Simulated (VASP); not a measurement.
# TaW (Cmmm) in VASP: single point with r2SCAN

Aim: the single point of TaW with r2SCAN.

Everything below comes from runs of VASP 6.6.1. Logs are shortened: lines on timing, memory, paths and dates and some standing lists are left out, and cuts for length are marked.

## (1) The crystal as given

Symmetry: Cmmm, No. 65, orthorhombic system. Conventional cell: a = 3.228 Å, b = 4.614 Å, c = 4.521 Å, α = 90.00°, β = 90.00°, γ = 90.00°. Ta (site symmetry mmm) has 4 W at 2.78 Å and 4 Ta at 2.82 Å as nearest neighbours. Around W (site symmetry mmm) lie 4 Ta at 2.78 Å and 4 W at 2.82 Å.

The cell comes from a database or a generator and needn't be the stable form of this composition.

## (2) Single point, r2SCAN

Contents of POSCAR:

```
TaW
1.0
    1.6141300000     -2.3070300000      0.0000000000
    1.6141300000      2.3070300000      0.0000000000
    0.0000000000      0.0000000000      4.5214000000
Ta W
1 1
Direct
    0.0000000000      0.0000000000      0.0000000000
    0.5000000000      0.5000000000      0.5000000000
```

Contents of INCAR.step1:

```
  ALGO = Normal
  EDIFF = 1E-4
  ENCUT = 520
  GGA = PE
  ISMEAR = 1
  LASPH = T
  LCHARG = F
  LREAL = F
  LWAVE = T
  NBANDS = 20
  NELM = 100
  PREC = Accurate
  SIGMA = 0.05
```

Contents of INCAR.step2:

```
  ALGO = Normal
  EDIFF = 1E-7
  ENCUT = 520
  ISIF = 2
  ISMEAR = 1
  ISTART = 1
  LASPH = T
  LCHARG = F
  LMIXTAU = T
  LREAL = F
  LWAVE = F
  METAGGA = R2SCAN
  NBANDS = 20
  NELM = 100
  PREC = Accurate
  SIGMA = 0.05
```

Contents of KPOINTS:

```
k-points
0
Gamma
  8 8 5
```

Potentials or basis: VASP PAW PBE potentials, release 64 (Ta_pv, W_sv).

The run is started by

```bash
$ cat potpaw_PBE.64/Ta_pv/POTCAR potpaw_PBE.64/W_sv/POTCAR > POTCAR
$ cp INCAR.step1 INCAR
$ mpirun -np 1 vasp_std > vasp.out
$ cp INCAR.step2 INCAR
$ mpirun -np 1 vasp_std > vasp.out
```

OUTCAR:

```text
EDIFF = 1E-7
   ENCUT = 520
   ISIF = 2
   ISMEAR = 1
   ISTART = 1
   LASPH = T
   LREAL = F
   METAGGA = R2SCAN
   NELM = 100
   PREC = Accurate

 ion  position               nearest neighbor table
   1  0.000  0.000  0.000-   2 2.78   2 2.78   2 2.78   2 2.78   2 3.23   2 3.23   2 3.23   2 3.23

   2  0.500  0.500  0.500-   1 2.78   1 2.78   1 2.78   1 2.78   1 3.23   1 3.23   1 3.23   1 3.23

  LATTYP: Found a base centered orthorhombic cell.
 ALAT       =     3.2282600000
 B/A-ratio  =     1.4292714961
 C/A-ratio  =     1.4005687274

  Lattice vectors:

 A1 = (   1.6141300000,  -2.3070300000,   0.0000000000)
 A2 = (   1.6141300000,   2.3070300000,   0.0000000000)
 A3 = (   0.0000000000,   0.0000000000,   4.5214000000)

Analysis of symmetry for initial positions (statically):
=====================================================================
 Subroutine PRICEL returns:
 Original cell was already a primitive cell.

 Routine SETGRP: Setting up the symmetry group for a
 base centered orthorhombic supercell.

 Subroutine GETGRP returns: Found  8 space group operations
 (whereof  8 operations were pure point group operations)
 out of a pool of  8 trial point group operations.

The static configuration has the point symmetry D_2h.

Analysis of symmetry for dynamics (positions and initial velocities):
=====================================================================
 Subroutine PRICEL returns:
 Original cell was already a primitive cell.

 Routine SETGRP: Setting up the symmetry group for a
 base centered orthorhombic supercell.

 Subroutine GETGRP returns: Found  8 space group operations
 (whereof  8 operations were pure point group operations)
 out of a pool of  8 trial point group operations.

The dynamic configuration has the point symmetry D_2h.

 Subroutine INISYM returns: Found  8 space group operations
 (whereof  8 operations are pure point group operations),
 and found     1 'primitive' translations

----------------------------------------------------------------------------------------

                                     Primitive cell

  volume of cell :      33.6740

  direct lattice vectors                    reciprocal lattice vectors
     1.614130000 -2.307030000  0.000000000     0.309764393 -0.216728868  0.000000000
     1.614130000  2.307030000  0.000000000     0.309764393  0.216728868  0.000000000
     0.000000000  0.000000000  4.521400000     0.000000000  0.000000000  0.221170434

  length of vectors
     2.815635466  2.815635466  4.521400000     0.378054733  0.378054733  0.221170434

[... 80 lines left out ...]
   EDIFF  = 0.1E-06   stopping-criterion for ELM
   LREAL  =      F    real-space projection
   EDIFFG = 0.1E-05   stopping-criterion for IOM
   NSW    =      0    number of steps for IOM
   IBRION =     -1    ionic relax: 0-MD 1-quasi-New 2-CG
   NFREE  =      0    steps in history (QN), initial steepest desc. (CG)
   ISIF   =      2    stress and relaxation
   ISYM   =      2    0-nonsym 1-usesym 2-fastsym
   POTIM  = 0.5000    time-step for ionic-motion
   TEBEG  =    0.0;   TEEND  =   0.0 temperature during run
   PSTRESS=    0.0 pullay stress
   NELECT =      25.0000    total number of electrons
   NUPDOWN=      -1.0000    fix difference up-down
   EMIN   =  10.00;   EMAX   =-10.00  energy-range for DOS
   EFERMI =   0.00;   METHOD = LEGACY
   ISMEAR =     1;   SIGMA  =   0.05  broadening in eV -4-tet -1-fermi 0-gaus
   EFERMI_NEDOS =   21; number of points for ismear=-14 and -15
   IALGO  =     38    algorithm
   IMIX   =      4    mixing-type and parameters
     AMIX     =   0.40;   BMIX     =  1.00
     AMIX_MAG =   1.60;   BMIX_MAG =  1.00
  volume/ion in A,a.u.               =      16.84       113.62
  Fermi-wavevector in a.u.,A,eV,Ry     =   1.482370  2.801273 29.897724  2.197421
  Thomas-Fermi vector in A             =   2.596164
   LORBIT       =      0    0 simple, 1 ext, 2 COOP (PROOUT), +10 PAW based schemes
   METAGGA = R2SCAN    functional components
   LHFCALC =     F    Hartree Fock is set to
   AEXX    =    0.0000 exact exchange contribution
   IVDW    =     0    specifies the selected vdW correction
   LEPSILON=     F    determine dielectric tensor
   LRPA    =     F    only Hartree local field effects (RPA)
 non-spin polarized calculation
 Methfessel and Paxton  Order N= 1 SIGMA  =   0.05
  energy-cutoff  :      520.00
  volume of cell :       33.67
 maximum number of plane-waves:       926
 NGX is ok and might be reduce to    24
   NGX = 11   NGY = 11   NGZ = 17

 number of electron      24.9999999 magnetization

 Free energy of the ion-electron system (eV)
  ---------------------------------------------------
  ext. energy  EPLUGINS =         0.00000000
  ---------------------------------------------------
  free energy    TOTEN  =      -100.04960074 eV

  energy without entropy =     -100.04923942  energy(sigma->0) =     -100.04948030

 E-fermi :   7.8908     XC(G=0): -14.3652

 val. band max:        7.8889096637   @ k =   0.1250   0.0000   0.2000
 cond. band min:       7.9018026569   @ k =  -0.1250   0.1250   0.4000
 fundamental gap:      0.0128929931
 Fermi energy:         7.8908243526

 k-point     1 :       0.0000    0.0000    0.0000
  band No.  band energies     occupation
      1     -67.4561      2.00000
      2     -31.1510      2.00000
      3     -30.7083      2.00000
      4     -30.5348      2.00000
      5     -26.8386      2.00000
      6     -26.4941      2.00000
[... 541 lines left out ...]
     19      16.9485      0.00000
     20      19.5551      0.00000

 [... further k-points ...]

------------------------ aborting loop because EDIFF is reached ----------------------------------------

  FORCE on cell =-STRESS in cart. coord.  units (eV):
  Direction    XX          YY          ZZ          XY          YZ          ZX
  --------------------------------------------------------------------------------------
  -------------------------------------------------------------------------------------
  Total       -0.1778293      0.0637699      0.2529391     -0.0000000      0.0000000      0.0000000
  in kB       -8.4609513      3.0341107     12.0346066     -0.0000000      0.0000000      0.0000000
  external PRESSURE =       2.2025887 kB  Pullay stress =       0.0000000 kB

 VOLUME and BASIS-vectors are now :
 -----------------------------------------------------------------------------
  energy-cutoff  :      520.00
  volume of cell :       33.67
      direct lattice vectors                 reciprocal lattice vectors
     1.614130000 -2.307030000  0.000000000     0.309764393 -0.216728868  0.000000000
     1.614130000  2.307030000  0.000000000     0.309764393  0.216728868  0.000000000
     0.000000000  0.000000000  4.521400000     0.000000000  0.000000000  0.221170434

 POSITION                                       TOTAL-FORCE (eV/Angst)
 -----------------------------------------------------------------------------------
      0.00000      0.00000      0.00000         0.000000      0.000000      0.000000
      1.61413      0.00000      2.26070        -0.000000      0.000000      0.000000
 -----------------------------------------------------------------------------------
    total drift:                                0.000000      0.000000     -0.000000

  FREE ENERGIE OF THE ION-ELECTRON SYSTEM (eV)
  ---------------------------------------------------
  free  energy   TOTEN  =      -100.0496007444 eV

  energy  without entropy=     -100.0492394214  energy(sigma->0) =     -100.04948030
```

OUTCAR.step1:

```text
EDIFF = 1E-4
   ENCUT = 520
   GGA = PE
   ISMEAR = 1
   LASPH = T
[... 777 lines left out ...]
 -----------------------------------------------------------------------------------
      0.00000      0.00000      0.00000        -0.000000      0.000000      0.000000
      1.61413      0.00000      2.26070         0.000000     -0.000000      0.000000
 -----------------------------------------------------------------------------------
    total drift:                                0.000000      0.000000     -0.000000

  FREE ENERGIE OF THE ION-ELECTRON SYSTEM (eV)
  ---------------------------------------------------
  free  energy   TOTEN  =       -24.8785371829 eV

  energy  without entropy=      -24.8783723461  energy(sigma->0) =      -24.87848224
```

OSZICAR.step1:

```text
N       E                     dE             d eps       ncg     rms          rms(c)
DAV:   1     0.236609992365E+03    0.23661E+03   -0.14579E+04  2536   0.134E+03
DAV:   2    -0.186977852219E+02   -0.25531E+03   -0.25002E+03  2796   0.411E+02
DAV:   3    -0.258998031675E+02   -0.72020E+01   -0.70712E+01  2964   0.682E+01
DAV:   4    -0.259707690876E+02   -0.70966E-01   -0.70543E-01  2848   0.669E+00
DAV:   5    -0.259714035622E+02   -0.63447E-03   -0.63446E-03  2864   0.669E-01    0.244E+01
DAV:   6    -0.251518951146E+02    0.81951E+00   -0.21038E+00  2864   0.107E+01    0.103E+01
DAV:   7    -0.250320744560E+02    0.11982E+00   -0.23645E+00  2852   0.708E+00    0.345E+00
DAV:   8    -0.248813959207E+02    0.15068E+00   -0.93351E-01  2832   0.466E+00    0.861E-01
DAV:   9    -0.248785748896E+02    0.28210E-02   -0.19737E-02  2848   0.880E-01    0.484E-01
DAV:  10    -0.248785371829E+02    0.37707E-04   -0.85312E-04  2996   0.281E-01
   1 F= -.24878537E+02 E0= -.24878482E+02  d E =-.164837E-03
```

Wall time 1.8 min (1 thread of Intel Xeon 6975P-C, shared host); peak memory 0.19 GiB.

Results:

- Free energy: -100.0496 eV
- Pressure: 0.2 GPa
- Band gap on the k mesh: none (metal or under the smearing width)

Caveat: the PAW data sets were made with another functional, which shifts forces and pressure a little.
